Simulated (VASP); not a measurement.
Wanted: the native input for a VASP 6.6.1 run.

| Property | Result |
| --- | --- |
| Task | single point |
| Functional | PBEsol |
| Potentials or basis | VASP PAW PBE potentials, release 64 (Hf_pv, Te, S) |
| Cutoff | 520 eV |
| k mesh | 12 × 12 × 6 |
| Occupations | gaussian, width 0.1 eV |
| Spin | no spin polarisation |
| Dipole correction | no |
| Further INCAR settings | ALGO = Fast; EDIFF = 1e-06; NBANDS = 18 |

The structure of HfTeS lies in POSCAR:

```
HfTeS
1.0
    4.0126757739      0.0000000000      0.0000000000
   -2.0063378869      3.4750791574      0.0000000000
    0.0000000000      0.0000000000      6.3531679974
Hf Te S
1 1 1
Direct
    0.3333333333      0.6666666667      0.0288915085
    0.0000000000      0.0000000000      0.7534082812
    0.6666666667      0.3333333333      0.2177012103
```

The cell comes from a database or a generator and needn't be the stable form of this composition.

The cell isn't the ideal one: strained and moved within the space group.

These files were run (other wordings do the same):

INCAR

```
SYSTEM = HfTeS
PREC = Accurate
ENCUT = 520
EDIFF = 1E-6
ISMEAR = 0
SIGMA = 0.1
LREAL = .False.
LASPH = .True.
NELM = 100
ALGO = Fast
ISIF = 2
LWAVE = .False.
LCHARG = .False.
GGA = PS
NBANDS = 18
```

KPOINTS

```
Automatic mesh
0
Gamma
  12 12 6
  0 0 0
```

Potentials or basis: VASP PAW PBE potentials, release 64 (Hf_pv, Te, S).

Command:

```sh
$ cat potpaw_PBE.64/Hf_pv/POTCAR potpaw_PBE.64/Te/POTCAR potpaw_PBE.64/S/POTCAR > POTCAR
$ mpirun -np 1 vasp_std > vasp.out
```

Results of the run:

| Item | Value |
| --- | --- |
| Pressure | -5.0 GPa |
| Largest force | 0.527 eV/Å |
| Band gap on the k mesh | 0.59 eV, indirect (least direct gap 0.90 eV) |

Caveat: the PAW data sets were made with another functional, which shifts forces and pressure a little; spin-orbit coupling is left out, which moves the levels of the heavy elements; this functional lacks dispersion, which binds the layers, so the pressure and a relaxed spacing across them are unreliable.

It took 71 s on 1 thread of Intel(R) Xeon(R) 6975P-C (Granite Rapids), on a shared host, peak memory 0.33 GiB.
